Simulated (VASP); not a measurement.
# Ti2InC (P6_3/mmc) in VASP: single point with r2SCAN

Aim: the single point of Ti2InC with r2SCAN.

Everything below comes from runs of VASP 6.6.1. Logs are shortened: lines on timing, memory, paths and dates and some standing lists are left out, and cuts for length are marked.

## Step 1: Starting point

It takes space group P6_3/mmc (No. 194, hexagonal). The conventional cell has a = 3.136 Å, b = 3.136 Å, c = 14.131 Å, α = 90.00°, β = 90.00°, γ = 120.00°. Ti (site symmetry 3m) is surrounded by 3 C at 2.13 Å. Around In (site symmetry -6m2) lie 6 Ti at 3.02 Å and 6 In at 3.14 Å. Around C (site symmetry -3m) lie 6 Ti at 2.13 Å.

The cell comes from a database or a generator and needn't be the stable form of this composition.

## Step 2: Single point, r2SCAN

Contents of POSCAR:

```
Ti2InC
1.0
    3.1355898063      0.0000000000      0.0000000000
   -1.5677949031      2.7155004281      0.0000000000
    0.0000000000      0.0000000000     14.1305132300
Ti In C
4 2 2
Direct
    0.6666666700      0.3333333300      0.5787604700
    0.6666666700      0.3333333300      0.9212395300
    0.3333333300      0.6666666700      0.0787604700
    0.3333333300      0.6666666700      0.4212395300
    0.6666666700      0.3333333300      0.2500000000
    0.3333333300      0.6666666700      0.7500000000
    0.0000000000      0.0000000000      0.5000000000
    0.0000000000      0.0000000000      0.0000000000
```

Contents of INCAR.step1:

```
PREC     = Accurate       # precision mode
ENCUT    = 520            # plane-wave cutoff, eV
ISMEAR   = 0              # smearing method
SIGMA    = 0.1            # smearing width, eV
LREAL    = False          # projectors in reciprocal space
LASPH    = True           # aspherical terms in the spheres
NELM     = 100            # most SCF steps
NBANDS   = 51             # bands
GGA      = PE             # functional
ALGO     = Normal         # electronic algorithm
EDIFF    = 1E-4           # SCF threshold, eV
LWAVE    = True           # write WAVECAR
LCHARG   = False          # write CHGCAR
```

Contents of INCAR.step2:

```
PREC     = Accurate       # precision mode
ENCUT    = 520            # plane-wave cutoff, eV
EDIFF    = 1E-6           # SCF threshold, eV
ISMEAR   = 0              # smearing method
SIGMA    = 0.1            # smearing width, eV
LREAL    = False          # projectors in reciprocal space
LASPH    = True           # aspherical terms in the spheres
NELM     = 100            # most SCF steps
ALGO     = Normal         # electronic algorithm
ISIF     = 2              # what is computed and relaxed
LWAVE    = False          # write WAVECAR
LCHARG   = True           # write CHGCAR
METAGGA  = R2SCAN         # meta-GGA
LMIXTAU  = True         
LELF     = True           # ELF
LVHAR    = True         
NBANDS   = 51             # bands
ISTART   = 1
```

Contents of KPOINTS:

```
Automatic mesh
0
Gamma
  6 6 2
```

Potentials or basis: VASP PAW PBE potentials, release 64 (Ti_sv, In_d, C).

On the command line:

```bash
$ cat potpaw_PBE.64/Ti_sv/POTCAR potpaw_PBE.64/In_d/POTCAR potpaw_PBE.64/C/POTCAR > POTCAR
$ cp INCAR.step1 INCAR
$ mpirun -np 1 vasp_std > vasp.out
$ cp INCAR.step2 INCAR
$ mpirun -np 1 vasp_std > vasp.out
```

OUTCAR:

```text
PREC = Accurate
   ENCUT = 520
   EDIFF = 1E-6
   ISMEAR = 0
   LREAL = False
   LASPH = True
   NELM = 100
   ISIF = 2
   METAGGA = R2SCAN
   ISTART = 1

 ion  position               nearest neighbor table
   1  0.667  0.333  0.579-   7 2.13   7 2.13   7 2.13   4 2.87   4 2.87   4 2.87   6 3.02   6 3.02
                             6 3.02
   2  0.667  0.333  0.921-   8 2.13   8 2.13   8 2.13   3 2.87   3 2.87   3 2.87   6 3.02   6 3.02
                             6 3.02
   3  0.333  0.667  0.079-   8 2.13   8 2.13   8 2.13   2 2.87   2 2.87   2 2.87   5 3.02   5 3.02
                             5 3.02
   4  0.333  0.667  0.421-   7 2.13   7 2.13   7 2.13   1 2.87   1 2.87   1 2.87   5 3.02   5 3.02
                             5 3.02
   5  0.667  0.333  0.250-   3 3.02   4 3.02   3 3.02   4 3.02   3 3.02   4 3.02
   6  0.333  0.667  0.750-   1 3.02   2 3.02   1 3.02   2 3.02   1 3.02   2 3.02
   7  0.000  0.000  0.500-   1 2.13   4 2.13   4 2.13   1 2.13   1 2.13   4 2.13
   8  0.000  0.000  0.000-   2 2.13   3 2.13   3 2.13   2 2.13   2 2.13   3 2.13

  LATTYP: Found a hexagonal cell.
 ALAT       =     3.1355898063
 C/A-ratio  =     4.5064929098

  Lattice vectors:

 A1 = (   3.1355898063,   0.0000000000,   0.0000000000)
 A2 = (  -1.5677949031,   2.7155004281,   0.0000000000)
 A3 = (   0.0000000000,   0.0000000000,  14.1305132300)

Analysis of symmetry for initial positions (statically):
=====================================================================
 Subroutine PRICEL returns:
 Original cell was already a primitive cell.

 Routine SETGRP: Setting up the symmetry group for a
 hexagonal supercell.

 Subroutine GETGRP returns: Found 24 space group operations
 (whereof 12 operations were pure point group operations)
 out of a pool of 24 trial point group operations.

The static configuration has the point symmetry D_3d.
 The point group associated with its full space group is D_6h.

Analysis of symmetry for dynamics (positions and initial velocities):
=====================================================================
 Subroutine PRICEL returns:
 Original cell was already a primitive cell.

 Routine SETGRP: Setting up the symmetry group for a
 hexagonal supercell.

 Subroutine GETGRP returns: Found 24 space group operations
 (whereof 12 operations were pure point group operations)
 out of a pool of 24 trial point group operations.

The dynamic configuration has the point symmetry D_3d.
 The point group associated with its full space group is D_6h.

 Subroutine INISYM returns: Found 24 space group operations
 (whereof 12 operations are pure point group operations),
 and found     1 'primitive' translations

----------------------------------------------------------------------------------------

                                     Primitive cell

  volume of cell :     120.3170

  direct lattice vectors                    reciprocal lattice vectors
     3.135589806  0.000000000  0.000000000     0.318919266  0.184128124  0.000000000
    -1.567794903  2.715500428  0.000000000     0.000000000  0.368256248  0.000000000
     0.000000000  0.000000000 14.130513230     0.000000000  0.000000000  0.070768838

  length of vectors
     3.135589806  3.135589806 14.130513230     0.368256248  0.368256248  0.070768838

  position of ions in fractional coordinates (direct lattice)
     0.666666670  0.333333330  0.578760470
     0.666666670  0.333333330  0.921239530
     0.333333330  0.666666670  0.078760470
     0.333333330  0.666666670  0.421239530
     0.666666670  0.333333330  0.250000000
     0.333333330  0.666666670  0.750000000
     0.000000000  0.000000000  0.500000000
     0.000000000  0.000000000  0.000000000

  ion indices of the primitive-cell ions
   primitive index   ion index
                 1           1
                 2           2
                 3           3
                 4           4
                 5           5
                 6           6
                 7           7
                 8           8

----------------------------------------------------------------------------------------

 KPOINTS: Automatic mesh

Automatic generation of k-mesh.
 Grid dimensions read from file:
 generate k-points for:    6    6    2

 Generating k-lattice:

  Cartesian coordinates                     Fractional coordinates (reciprocal lattice)
     0.053153211  0.030688021  0.000000000     0.166666667  0.000000000  0.000000000
     0.000000000  0.061376041  0.000000000     0.000000000  0.166666667  0.000000000
     0.000000000  0.000000000  0.035384419     0.000000000  0.000000000  0.500000000

  Length of vectors
     0.061376041  0.061376041  0.035384419

  Shift w.r.t. Gamma in fractional coordinates (k-lattice)
     0.000000000  0.000000000  0.000000000

 Subroutine IBZKPT returns following result:
 ===========================================

 Found     14 irreducible k-points:

 Following reciprocal coordinates:
            Coordinates               Weight
  0.000000  0.000000  0.000000      1.000000
  0.166667  0.000000  0.000000      6.000000
  0.333333  0.000000  0.000000      6.000000
  0.500000  0.000000  0.000000      3.000000
  0.166667  0.166667  0.000000      6.000000
  0.333333  0.166667  0.000000     12.000000
  0.333333  0.333333  0.000000      2.000000
  0.000000  0.000000  0.500000      1.000000
  0.166667  0.000000  0.500000      6.000000
  0.333333  0.000000  0.500000      6.000000
  0.500000  0.000000  0.500000      3.000000
  0.166667  0.166667  0.500000      6.000000
  0.333333  0.166667  0.500000     12.000000
  0.333333  0.333333  0.500000      2.000000
   k-points           NKPTS =     14   k-points in BZ     NKDIM =     14   number of bands    NBANDS=     51
   number of dos      NEDOS =    301   number of ions     NIONS =      8
   total plane-waves  NPLWV =  62208
   dimension x,y,z NGX =    24 NGY =   24 NGZ =  108
   dimension x,y,z NGXF=    48 NGYF=   48 NGZF=  216
   ions per type =               4   2   2
   NGX,Y,Z   is equivalent  to a cutoff of  12.72, 12.72, 12.71 a.u.
   NGXF,Y,Z  is equivalent  to a cutoff of  25.45, 25.45, 25.41 a.u.
 SYSTEM =  unknown system
   PREC   = accura    normal or accurate (medium, high low for compatibility)
   ISTART =      1    job   : 0-new  1-cont  2-samecut
   ICHARG =      0    charge: 1-file 2-atom 10-const
   ISPIN  =      1    spin polarized calculation?
   LNONCOLLINEAR =      F non collinear calculations
   LSORBIT =      F    spin-orbit coupling
   LASPH  =      T    aspherical Exc in radial PAW
   ENCUT  =  520.0 eV  38.22 Ry    6.18 a.u.   5.83  5.83 26.27*2*pi/ulx,y,z
   NELM   =    100;   NELMIN=  2; NELMDL=  0     # of ELM steps
   EDIFF  = 0.1E-05   stopping-criterion for ELM
   LREAL  =      F    real-space projection
   EDIFFG = 0.1E-04   stopping-criterion for IOM
   NSW    =      0    number of steps for IOM
   IBRION =     -1    ionic relax: 0-MD 1-quasi-New 2-CG
   NFREE  =      0    steps in history (QN), initial steepest desc. (CG)
   ISIF   =      2    stress and relaxation
   ISYM   =      2    0-nonsym 1-usesym 2-fastsym
   POTIM  = 0.5000    time-step for ionic-motion
   TEBEG  =    0.0;   TEEND  =   0.0 temperature during run
   PSTRESS=    0.0 pullay stress
   NELECT =      82.0000    total number of electrons
   NUPDOWN=      -1.0000    fix difference up-down
   EMIN   =  10.00;   EMAX   =-10.00  energy-range for DOS
   EFERMI =   0.00;   METHOD = LEGACY
   ISMEAR =     0;   SIGMA  =   0.10  broadening in eV -4-tet -1-fermi 0-gaus
   EFERMI_NEDOS =   21; number of points for ismear=-14 and -15
   IALGO  =     38    algorithm
   IMIX   =      4    mixing-type and parameters
     AMIX     =   0.40;   BMIX     =  1.00
     AMIX_MAG =   1.60;   BMIX_MAG =  1.00
  volume/ion in A,a.u.               =      15.04       101.49
  Fermi-wavevector in a.u.,A,eV,Ry     =   1.440690  2.722509 28.240070  2.075587
  Thomas-Fermi vector in A             =   2.559406
   LORBIT       =      0    0 simple, 1 ext, 2 COOP (PROOUT), +10 PAW based schemes
   METAGGA = R2SCAN    functional components
   LHFCALC =     F    Hartree Fock is set to
   AEXX    =    0.0000 exact exchange contribution
   IVDW    =     0    specifies the selected vdW correction
   LEPSILON=     F    determine dielectric tensor
   LRPA    =     F    only Hartree local field effects (RPA)
 non-spin polarized calculation
 Gauss-broadening in eV      SIGMA  =   0.10
  energy-cutoff  :      520.00
  volume of cell :      120.32
 maximum number of plane-waves:      3270
 NGX is ok and might be reduce to    24
   NGX = 11   NGY = 11   NGZ = 53

 number of electron      82.0000024 magnetization

 Free energy of the ion-electron system (eV)
  ---------------------------------------------------
  ext. energy  EPLUGINS =         0.00000000
  ---------------------------------------------------
  free energy    TOTEN  =      -123.24639547 eV

  energy without entropy =     -123.22952969  energy(sigma->0) =     -123.23796258

 E-fermi :   8.9702     XC(G=0): -12.6425

 val. band max:        8.8505108094   @ k =   0.3333   0.3333   0.0000
 cond. band min:       9.0025956771   @ k =   0.1667   0.0000   0.0000
 fundamental gap:      0.1520848677
 Fermi energy:         8.9702026034

 k-point     1 :       0.0000    0.0000    0.0000
  band No.  band energies     occupation
      1     -50.2975      2.00000
      2     -50.2974      2.00000
      3     -50.2179      2.00000
      4     -50.2178      2.00000
      5     -25.7679      2.00000
      6     -25.7662      2.00000
[... 43 lines left out ...]
     50      11.5982      0.00000
     51      11.6004      0.00000

 k-point     2 :       0.1667    0.0000    0.0000
  band No.  band energies     occupation
      1     -50.2836      2.00000
      2     -50.2836      2.00000
      3     -50.2134      2.00000
      4     -50.2133      2.00000
      5     -25.7461      2.00000
      6     -25.7449      2.00000
[... 43 lines left out ...]
     50      11.7137      0.00000
     51      11.7299      0.00000

 k-point     3 :       0.3333    0.0000    0.0000
  band No.  band energies     occupation
      1     -50.2531      2.00000
      2     -50.2530      2.00000
      3     -50.2071      2.00000
      4     -50.2071      2.00000
      5     -25.7148      2.00000
      6     -25.7145      2.00000
[... 43 lines left out ...]
     50      11.7766      0.00000
     51      11.8213      0.00000
[... 487 lines left out ...]
 k-point    13 :       0.3333    0.1667    0.5000
  band No.  band energies     occupation
      1     -50.2341      2.00000
      2     -50.2341      2.00000
      3     -50.2076      2.00000
      4     -50.2076      2.00000
      5     -25.6968      2.00000
      6     -25.6968      2.00000
[... 43 lines left out ...]
     50      11.8290      0.00000
     51      12.2196      0.00000

 k-point    14 :       0.3333    0.3333    0.5000
  band No.  band energies     occupation
      1     -50.2163      2.00000
      2     -50.2163      2.00000
      3     -50.2162      2.00000
      4     -50.2162      2.00000
      5     -25.6346      2.00000
      6     -25.6346      2.00000
[... 43 lines left out ...]
     50      11.3828      0.00000
     51      11.8150      0.00000

------------------------ aborting loop because EDIFF is reached ----------------------------------------

  FORCE on cell =-STRESS in cart. coord.  units (eV):
  Direction    XX          YY          ZZ          XY          YZ          ZX
  --------------------------------------------------------------------------------------
  -------------------------------------------------------------------------------------
  Total        0.0997388      0.0997388      0.1469333      0.0000000      0.0000000     -0.0000000
  in kB        1.3281513      1.3281513      1.9566078      0.0000000      0.0000000     -0.0000000
  external PRESSURE =       1.5376368 kB  Pullay stress =       0.0000000 kB

 VOLUME and BASIS-vectors are now :
 -----------------------------------------------------------------------------
  energy-cutoff  :      520.00
  volume of cell :      120.32
      direct lattice vectors                 reciprocal lattice vectors
     3.135589806  0.000000000  0.000000000     0.318919266  0.184128124  0.000000000
    -1.567794903  2.715500428  0.000000000     0.000000000  0.368256248  0.000000000
     0.000000000  0.000000000 14.130513230     0.000000000  0.000000000  0.070768838

 POSITION                                       TOTAL-FORCE (eV/Angst)
 -----------------------------------------------------------------------------------
      1.56779      0.90517      8.17818         0.000000     -0.000000      0.133925
      1.56779      0.90517     13.01759         0.000000      0.000000     -0.133925
     -0.00000      1.81033      1.11293        -0.000000     -0.000000      0.133925
     -0.00000      1.81033      5.95233         0.000000     -0.000000     -0.133925
      1.56779      0.90517      3.53263        -0.000000     -0.000000      0.000000
     -0.00000      1.81033     10.59788         0.000000      0.000000      0.000000
      0.00000      0.00000      7.06526         0.000000     -0.000000      0.000000
      0.00000      0.00000      0.00000         0.000000     -0.000000      0.000000
 -----------------------------------------------------------------------------------
    total drift:                               -0.000022      0.000013     -0.000000

  FREE ENERGIE OF THE ION-ELECTRON SYSTEM (eV)
  ---------------------------------------------------
  free  energy   TOTEN  =      -123.2463954657 eV

  energy  without entropy=     -123.2295296941  energy(sigma->0) =     -123.23796258
```

Run time: 4.1 min. Hardware: 1 thread of Intel Xeon Platinum 8559C (Emerald Rapids), shared host; peak memory 0.28 GiB.

What came out:

- Free energy: -123.2464 eV
- Pressure: 0.2 GPa
- Largest force: 0.134 eV/Å
- Band gap on the k mesh: none (metal or under the smearing width)

Forces in eV/Å, atoms in the order of the input:
```
Ti   0.000  0.000  0.134
Ti   0.000  0.000 -0.134
Ti   0.000  0.000  0.134
Ti   0.000  0.000 -0.134
In   0.000  0.000  0.000
In   0.000  0.000  0.000
C    0.000  0.000  0.000
C    0.000  0.000  0.000
```

Caveat: the k mesh is coarse (spacing up to 0.39 Å⁻¹), so the values aren't converged; the PAW data sets were made with another functional, which shifts forces and pressure a little.
